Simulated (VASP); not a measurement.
Write the native input for VASP 6.6.1 that does the following.

* Task: single point
* Functional: PBE
* Potentials or basis: VASP PAW PBE potentials, release 64 (Te, Se, Cr_pv)
* Cutoff: 520 eV
* k mesh: 8 × 8 × 4
* Occupations: fermi-dirac, width 0.05 eV
* Spin: collinear spin, ferromagnetic start
* Starting moments: [0.0, 0.0, 3.0, 3.0] μB
* Further INCAR settings: ALGO = Normal; EDIFF = 1e-07; NBANDS = 30

The structure of Cr2TeSe lies in POSCAR:

```
Cr2TeSe
1.0
    3.9613896758      0.0000000000      0.0000000000
   -1.9806948379      3.4306640936      0.0000000000
    0.0000000000      0.0000000000      6.3377750000
Te Se Cr
1 1 2
Direct
    0.0019410000     -0.0001650000      0.5023740000
    0.3450070000      0.6680510000     -0.0022160000
    0.6721630000      0.3359980000      0.7670090000
    0.6649190000      0.3317850000      0.2360780000
```

The cell comes from a database or a generator and needn't be the stable form of this composition.

The cell isn't the ideal one: atoms moved at random, drawn with an rms of 0.05 Å.

These files were run (other wordings do the same):

INCAR

```
ALGO = Normal ; EDIFF = 1E-7
ENCUT = 520 ; GGA = PE
ISIF = 2 ; ISMEAR = -1
ISPIN = 2 ; LASPH = T
LCHARG = F ; LMAXMIX = 4
LORBIT = 11 ; LREAL = F
LWAVE = F ; MAGMOM = 0 0 3 3
NBANDS = 30 ; NELM = 100
PREC = Accurate ; SIGMA = 0.05
```

KPOINTS

```
k-points
0
Gamma
  8 8 4
```

Potentials or basis: VASP PAW PBE potentials, release 64 (Te, Se, Cr_pv).

The run is started by

```sh
$ cat potpaw_PBE.64/Te/POTCAR potpaw_PBE.64/Se/POTCAR potpaw_PBE.64/Cr_pv/POTCAR > POTCAR
$ mpirun -np 1 vasp_std > vasp.out
```

It gave:

The pressure is -0.7 GPa, the largest force is 0.211 eV/Å and the band gap on the k mesh is none (metal or under the smearing width). The net moment is 7.86 μB per cell, the site moments are Te -0.13; Se -0.08; Cr +3.66, +3.69 μB and the valence electrons inside the program's atomic spheres are Te 3.45; Se 3.84; Cr 10.52.

Caveat: only a ferromagnetic start was run, and an antiferromagnetic order may lie lower in energy.

It took 6.9 min on 1 thread of Intel(R) Xeon(R) 6975P-C (Granite Rapids), with other jobs on the host, peak memory 0.61 GiB.
